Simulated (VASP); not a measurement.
# BaTl2 (P6_3/mmc) in VASP: notebook

Runs on BaTl2. Level: PBEsol. Tasks: single point.

All numbers are computed with VASP 6.6.1; they aren't measurements. Logs are shortened: lines on timing, memory, paths and dates and some standing lists are left out, and cuts for length are marked.

## 1. The cell of the first run

The structure is hexagonal, space group P6_3/mmc (No. 194). The conventional cell has a = 5.294 Å, b = 5.294 Å, c = 8.628 Å, α = 90.00°, β = 90.00°, γ = 120.00°. Within 4.6 Å of Ba (site symmetry -6m2) lie 12 Tl at 3.53 to 3.98 Å and 2 Ba at 4.31 Å. Within 4.2 Å of Tl (site symmetry 3m) lie 4 Tl at 3.16 to 3.52 Å and 6 Ba at 3.53 to 3.98 Å.

## 2. Single point, PBEsol

The input, INCAR:

```
PREC = Accurate ; ENCUT = 500
EDIFF = 1E-6 ; ISMEAR = -1
SIGMA = 0.1 ; LREAL = False
LASPH = True ; NELM = 120
ALGO = Normal ; ISIF = 2
LWAVE = False ; LCHARG = False
GGA = PS ; NBANDS = 45
GGA_COMPAT = False
```

The input, KPOINTS:

```
Automatic mesh
0
Gamma
  3 3 2
```

The input, POSCAR:

```
BaTl2
1.0
    5.2941074600      0.0000000000      0.0000000000
   -2.6470537300      4.5848315507      0.0000000000
    0.0000000000      0.0000000000      8.6283393200
Ba Tl
2 4
Direct
    0.0000000000      0.0000000000      0.2500000000
    0.0000000000      0.0000000000      0.7500000000
    0.3333333333      0.6666666667      0.4537343500
    0.3333333333      0.6666666667      0.0462656500
    0.6666666667      0.3333333333      0.5462656500
    0.6666666667      0.3333333333      0.9537343500
```

Potentials or basis: VASP PAW PBE potentials, release 64 (Ba_sv, Tl_d).

Started as:

```sh
$ cat potpaw_PBE.64/Ba_sv/POTCAR potpaw_PBE.64/Tl_d/POTCAR > POTCAR
$ mpirun -np 1 vasp_std > vasp.out
```

OUTCAR:

```text
PREC = Accurate
   ENCUT = 500
   EDIFF = 1E-6
   ISMEAR = -1
   LREAL = False
   LASPH = True
   NELM = 120
   ISIF = 2
   GGA = PS

 ion  position               nearest neighbor table
   1  0.000  0.000  0.250-   3 3.53   4 3.53   3 3.53   4 3.53   3 3.53   4 3.53   5 3.98   6 3.98
                             5 3.98   6 3.98   5 3.98   6 3.98   2 4.31   2 4.31
   2  0.000  0.000  0.750-   5 3.53   6 3.53   5 3.53   6 3.53   5 3.53   6 3.53   3 3.98   4 3.98
                             3 3.98   4 3.98   3 3.98   4 3.98   1 4.31   1 4.31
   3  0.333  0.667  0.454-   5 3.16   5 3.16   5 3.16   4 3.52   1 3.53   1 3.53   1 3.53   2 3.98
                             2 3.98   2 3.98
   4  0.333  0.667  0.046-   6 3.16   6 3.16   6 3.16   3 3.52   1 3.53   1 3.53   1 3.53   2 3.98
                             2 3.98   2 3.98
   5  0.667  0.333  0.546-   3 3.16   3 3.16   3 3.16   6 3.52   2 3.53   2 3.53   2 3.53   1 3.98
                             1 3.98   1 3.98
   6  0.667  0.333  0.954-   4 3.16   4 3.16   4 3.16   5 3.52   2 3.53   2 3.53   2 3.53   1 3.98
                             1 3.98   1 3.98

  LATTYP: Found a hexagonal cell.
 ALAT       =     5.2941074600
 C/A-ratio  =     1.6298005632

  Lattice vectors:

 A1 = (   5.2941074600,   0.0000000000,   0.0000000000)
 A2 = (  -2.6470537300,   4.5848315507,   0.0000000000)
 A3 = (   0.0000000000,   0.0000000000,   8.6283393200)

Analysis of symmetry for initial positions (statically):
=====================================================================
 Subroutine PRICEL returns:
 Original cell was already a primitive cell.

 Routine SETGRP: Setting up the symmetry group for a
 hexagonal supercell.

 Subroutine GETGRP returns: Found 24 space group operations
 (whereof 12 operations were pure point group operations)
 out of a pool of 24 trial point group operations.

The static configuration has the point symmetry D_3d.
 The point group associated with its full space group is D_6h.

Analysis of symmetry for dynamics (positions and initial velocities):
=====================================================================
 Subroutine PRICEL returns:
 Original cell was already a primitive cell.

 Routine SETGRP: Setting up the symmetry group for a
 hexagonal supercell.

 Subroutine GETGRP returns: Found 24 space group operations
 (whereof 12 operations were pure point group operations)
 out of a pool of 24 trial point group operations.

The dynamic configuration has the point symmetry D_3d.
 The point group associated with its full space group is D_6h.

 Subroutine INISYM returns: Found 24 space group operations
 (whereof 12 operations are pure point group operations),
 and found     1 'primitive' translations

----------------------------------------------------------------------------------------

                                     Primitive cell

  volume of cell :     209.4322

  direct lattice vectors                    reciprocal lattice vectors
     5.294107460  0.000000000  0.000000000     0.188889252  0.109055261  0.000000000
    -2.647053730  4.584831551  0.000000000     0.000000000  0.218110521  0.000000000
     0.000000000  0.000000000  8.628339320     0.000000000  0.000000000  0.115897157

  length of vectors
     5.294107460  5.294107460  8.628339320     0.218110521  0.218110521  0.115897157

  position of ions in fractional coordinates (direct lattice)
     0.000000000  0.000000000  0.250000000
     0.000000000  0.000000000  0.750000000
     0.333333333  0.666666667  0.453734350
     0.333333333  0.666666667  0.046265650
     0.666666667  0.333333333  0.546265650
     0.666666667  0.333333333  0.953734350

  ion indices of the primitive-cell ions
   primitive index   ion index
                 1           1
                 2           2
                 3           3
                 4           4
                 5           5
                 6           6

----------------------------------------------------------------------------------------

 KPOINTS: Automatic mesh

Automatic generation of k-mesh.
 Grid dimensions read from file:
 generate k-points for:    3    3    2

 Generating k-lattice:

  Cartesian coordinates                     Fractional coordinates (reciprocal lattice)
     0.062963084  0.036351754  0.000000000     0.333333333  0.000000000  0.000000000
     0.000000000  0.072703507  0.000000000     0.000000000  0.333333333  0.000000000
     0.000000000  0.000000000  0.057948579     0.000000000  0.000000000  0.500000000

  Length of vectors
     0.072703507  0.072703507  0.057948579

  Shift w.r.t. Gamma in fractional coordinates (k-lattice)
     0.000000000  0.000000000  0.000000000

 Subroutine IBZKPT returns following result:
 ===========================================

 Found      6 irreducible k-points:

 Following reciprocal coordinates:
            Coordinates               Weight
  0.000000  0.000000  0.000000      1.000000
  0.333333  0.000000  0.000000      6.000000
  0.333333  0.333333  0.000000      2.000000
  0.000000  0.000000  0.500000      1.000000
  0.333333  0.000000  0.500000      6.000000
  0.333333  0.333333  0.500000      2.000000
   k-points           NKPTS =      6   k-points in BZ     NKDIM =      6   number of bands    NBANDS=     45
   number of dos      NEDOS =    301   number of ions     NIONS =      6
   total plane-waves  NPLWV = 102400
   dimension x,y,z NGX =    40 NGY =   40 NGZ =   64
   dimension x,y,z NGXF=    80 NGYF=   80 NGZF=  128
   ions per type =               2   4
   NGX,Y,Z   is equivalent  to a cutoff of  12.56, 12.56, 12.33 a.u.
   NGXF,Y,Z  is equivalent  to a cutoff of  25.12, 25.12, 24.66 a.u.
 SYSTEM =  unknown system
   PREC   = accura    normal or accurate (medium, high low for compatibility)
   ISTART =      0    job   : 0-new  1-cont  2-samecut
   ICHARG =      2    charge: 1-file 2-atom 10-const
   ISPIN  =      1    spin polarized calculation?
   LNONCOLLINEAR =      F non collinear calculations
   LSORBIT =      F    spin-orbit coupling
   LASPH  =      T    aspherical Exc in radial PAW
   ENCUT  =  500.0 eV  36.75 Ry    6.06 a.u.   9.65  9.65 15.73*2*pi/ulx,y,z
   NELM   =    120;   NELMIN=  2; NELMDL= -5     # of ELM steps
   EDIFF  = 0.1E-05   stopping-criterion for ELM
   LREAL  =      F    real-space projection
   EDIFFG = 0.1E-04   stopping-criterion for IOM
   NSW    =      0    number of steps for IOM
   IBRION =     -1    ionic relax: 0-MD 1-quasi-New 2-CG
   NFREE  =      0    steps in history (QN), initial steepest desc. (CG)
   ISIF   =      2    stress and relaxation
   ISYM   =      2    0-nonsym 1-usesym 2-fastsym
   POTIM  = 0.5000    time-step for ionic-motion
   TEBEG  =    0.0;   TEEND  =   0.0 temperature during run
   PSTRESS=    0.0 pullay stress
   NELECT =      72.0000    total number of electrons
   NUPDOWN=      -1.0000    fix difference up-down
   EMIN   =  10.00;   EMAX   =-10.00  energy-range for DOS
   EFERMI =   0.00;   METHOD = LEGACY
   ISMEAR =    -1;   SIGMA  =   0.10  broadening in eV -4-tet -1-fermi 0-gaus
   EFERMI_NEDOS =   21; number of points for ismear=-14 and -15
   IALGO  =     38    algorithm
   IMIX   =      4    mixing-type and parameters
     AMIX     =   0.40;   BMIX     =  1.00
     AMIX_MAG =   1.60;   BMIX_MAG =  1.00
  volume/ion in A,a.u.               =      34.91       235.55
  Fermi-wavevector in a.u.,A,eV,Ry     =   1.146845  2.167222 17.895095  1.315252
  Thomas-Fermi vector in A             =   2.283527
   LORBIT       =      0    0 simple, 1 ext, 2 COOP (PROOUT), +10 PAW based schemes
   GGA     = PS    functional components
   LHFCALC =     F    Hartree Fock is set to
   AEXX    =    0.0000 exact exchange contribution
   IVDW    =     0    specifies the selected vdW correction
   LEPSILON=     F    determine dielectric tensor
   LRPA    =     F    only Hartree local field effects (RPA)
 non-spin polarized calculation
  energy-cutoff  :      500.00
  volume of cell :      209.43
 maximum number of plane-waves:      5360
 NGX is ok and might be reduce to    40
   NGX = 19   NGY = 19   NGZ = 31

 number of electron      71.9999995 magnetization

 Free energy of the ion-electron system (eV)
  ---------------------------------------------------
  ext. energy  EPLUGINS =         0.00000000
  ---------------------------------------------------
  free energy    TOTEN  =       -17.42145664 eV

  energy without entropy =      -17.38100010  energy(sigma->0) =      -17.40122837

 E-fermi :   4.3156     XC(G=0):  -9.4377

 val. band max:        4.1564902135   @ k =   0.0000   0.0000   0.5000
 cond. band min:       4.7352925560   @ k =   0.0000   0.0000   0.0000
 fundamental gap:      0.5788023425
 Fermi energy:         4.3156299678

 k-point     1 :       0.0000    0.0000    0.0000
  band No.  band energies     occupation
      1     -23.7753      2.00000
      2     -23.7517      2.00000
      3      -9.3489      2.00000
      4      -9.0407      2.00000
      5      -9.0407      2.00000
      6      -8.9942      2.00000
[... 37 lines left out ...]
     44       6.9640      0.00000
     45       8.2418      0.00000

 k-point     2 :       0.3333    0.0000    0.0000
  band No.  band energies     occupation
      1     -23.7723      2.00000
      2     -23.7495      2.00000
      3      -9.3021      2.00000
      4      -9.1306      2.00000
      5      -9.0414      2.00000
      6      -9.0374      2.00000
[... 37 lines left out ...]
     44       7.7968      0.00000
     45       8.3760      0.00000

 k-point     3 :       0.3333    0.3333    0.0000
  band No.  band energies     occupation
      1     -23.7709      2.00000
      2     -23.7484      2.00000
      3      -9.2874      2.00000
      4      -9.0997      2.00000
      5      -9.0997      2.00000
      6      -9.0504      2.00000
[... 37 lines left out ...]
     44       7.2768      0.00000
     45       8.9946      0.00000

 k-point     4 :       0.0000    0.0000    0.5000
  band No.  band energies     occupation
      1     -23.7635      2.00000
      2     -23.7635      2.00000
      3      -9.1332      2.00000
      4      -9.1332      2.00000
      5      -9.0175      2.00000
      6      -9.0175      2.00000
[... 37 lines left out ...]
     44       6.8986      0.00000
     45       8.4930      0.00000

 k-point     5 :       0.3333    0.0000    0.5000
  band No.  band energies     occupation
      1     -23.7609      2.00000
      2     -23.7609      2.00000
      3      -9.1173      2.00000
      4      -9.1173      2.00000
      5      -9.0778      2.00000
      6      -9.0778      2.00000
[... 37 lines left out ...]
     44       7.7737      0.00000
     45       8.2753      0.00000

 k-point     6 :       0.3333    0.3333    0.5000
  band No.  band energies     occupation
      1     -23.7596      2.00000
      2     -23.7596      2.00000
      3      -9.1037      2.00000
      4      -9.1037      2.00000
      5      -9.0767      2.00000
      6      -9.0767      2.00000
[... 37 lines left out ...]
     44       7.7701      0.00000
     45       8.3822      0.00000

------------------------ aborting loop because EDIFF is reached ----------------------------------------

  FORCE on cell =-STRESS in cart. coord.  units (eV):
  Direction    XX          YY          ZZ          XY          YZ          ZX
  --------------------------------------------------------------------------------------
  -------------------------------------------------------------------------------------
  Total       -0.6369790     -0.6369790     -2.9017848      0.0000000      0.0000000      0.0000000
  in kB       -4.8729540     -4.8729540    -22.1989502      0.0000000      0.0000000      0.0000000
  external PRESSURE =     -10.6482861 kB  Pullay stress =       0.0000000 kB

 VOLUME and BASIS-vectors are now :
 -----------------------------------------------------------------------------
  energy-cutoff  :      500.00
  volume of cell :      209.43
      direct lattice vectors                 reciprocal lattice vectors
     5.294107460  0.000000000  0.000000000     0.188889252  0.109055261  0.000000000
    -2.647053730  4.584831551  0.000000000     0.000000000  0.218110521  0.000000000
     0.000000000  0.000000000  8.628339320     0.000000000  0.000000000  0.115897157

 POSITION                                       TOTAL-FORCE (eV/Angst)
 -----------------------------------------------------------------------------------
      0.00000      0.00000      2.15708        -0.000000      0.000000      0.000000
      0.00000      0.00000      6.47125        -0.000000      0.000000      0.000000
     -0.00000      3.05655      3.91497         0.000000     -0.000000      0.112701
     -0.00000      3.05655      0.39920         0.000000     -0.000000     -0.112701
      2.64705      1.52828      4.71337        -0.000000      0.000000     -0.112701
      2.64705      1.52828      8.22914        -0.000000      0.000000      0.112701
 -----------------------------------------------------------------------------------
    total drift:                                0.000000     -0.000000      0.000000

  FREE ENERGIE OF THE ION-ELECTRON SYSTEM (eV)
  ---------------------------------------------------
  free  energy   TOTEN  =       -17.4214566412 eV

  energy  without entropy=      -17.3810000992  energy(sigma->0) =      -17.40122837
```

Run time: 39 s. Hardware: 1 thread of Intel Xeon Platinum 8375C at 2.90GHz (Ice Lake), shared host; peak memory 0.31 GiB.

Results:

| Property | Result |
| --- | --- |
| Free energy | -17.4215 eV |
| Pressure | -1.1 GPa |
| Largest force | 0.113 eV/Å |
| Band gap on the k mesh | zero (bands 36 and 37 overlap by 0.58 eV) |

Forces on the atoms (eV/Å):
```
Ba   0.000  0.000  0.000
Ba   0.000  0.000  0.000
Tl   0.000  0.000  0.113
Tl   0.000  0.000 -0.113
Tl   0.000  0.000 -0.113
Tl   0.000  0.000  0.113
```

Stress tensor (GPa, compression positive):
```
-0.49  0.00  0.00
 0.00 -0.49  0.00
 0.00  0.00 -2.22
```

Levels at points of the mesh, in eV from the Fermi level:
| k point | band 34 | band 35 | band 36 | band 37 | band 38 | band 39 |
| --- | --- | --- | --- | --- | --- | --- |
| (0.00, 0.00, 0.00) | -0.73 | -0.73 | 0.42 | 1.03 | 1.03 | 1.08 |
| (0.00, 0.00, 0.50) | -0.19 | -0.16 | -0.16 | -0.16 | -0.16 | 1.70 |

Caveat: the k points lie up to 0.46 Å⁻¹ apart, too coarse for converged energies and pressures of a metal; the PAW data sets were made with another functional, which shifts forces and pressure a little; spin-orbit coupling is left out, which moves the levels of the heavy elements.

## 3. Single point, PBEsol

The input, INCAR:

```
SYSTEM = BaTl2
PREC = Accurate
ENCUT = 500
EDIFF = 1E-6
ISMEAR = -1
SIGMA = 0.1
LREAL = .FALSE.
LASPH = .TRUE.
NELM = 120
ALGO = Normal
ISIF = 2
LWAVE = .FALSE.
LCHARG = .TRUE.
GGA = PS
LELF = .TRUE.
LVHAR = .TRUE.
NBANDS = 45
GGA_COMPAT = .FALSE.
```

The input, KPOINTS:

```
Automatic mesh
0
G
  3 3 2
  0 0 0
```

POSCAR is that of step 2.

Potentials or basis: VASP PAW PBE potentials, release 64 (Ba_sv, Tl_d).

Started as:

```sh
$ cat potpaw_PBE.64/Ba_sv/POTCAR potpaw_PBE.64/Tl_d/POTCAR > POTCAR
$ mpirun -np 1 vasp_std > vasp.out
```

It took 42 s on 1 thread of Intel Xeon Platinum 8375C at 2.90GHz (Ice Lake), shared host; peak memory 0.31 GiB.

The run converged. Its results:

```
Free energy            : -17.4215 eV
Pressure               : -1.1 GPa
Largest force          : 0.113 eV/Å
Band gap on the k mesh : zero (bands 36 and 37 overlap by 0.58 eV)
```

Forces on the atoms (eV/Å):
```
Ba   0.000  0.000  0.000
Ba   0.000  0.000  0.000
Tl   0.000  0.000  0.113
Tl   0.000  0.000 -0.113
Tl   0.000  0.000 -0.113
Tl   0.000  0.000  0.113
```

Stress tensor (GPa, compression positive):
```
-0.49  0.00  0.00
 0.00 -0.49  0.00
 0.00  0.00 -2.22
```

Levels at points of the mesh, in eV from the Fermi level:
```tsv
k point	band 34	band 35	band 36	band 37	band 38	band 39
(0.00, 0.00, 0.00)	-0.73	-0.73	0.42	1.03	1.03	1.08
(0.00, 0.00, 0.50)	-0.19	-0.16	-0.16	-0.16	-0.16	1.70
```

Caveat: the k points lie up to 0.46 Å⁻¹ apart, too coarse for converged energies and pressures of a metal; the PAW data sets were made with another functional, which shifts forces and pressure a little; spin-orbit coupling is left out, which moves the levels of the heavy elements.

The gap in the log of VASP goes by the Fermi energy; the results here count the filled bands.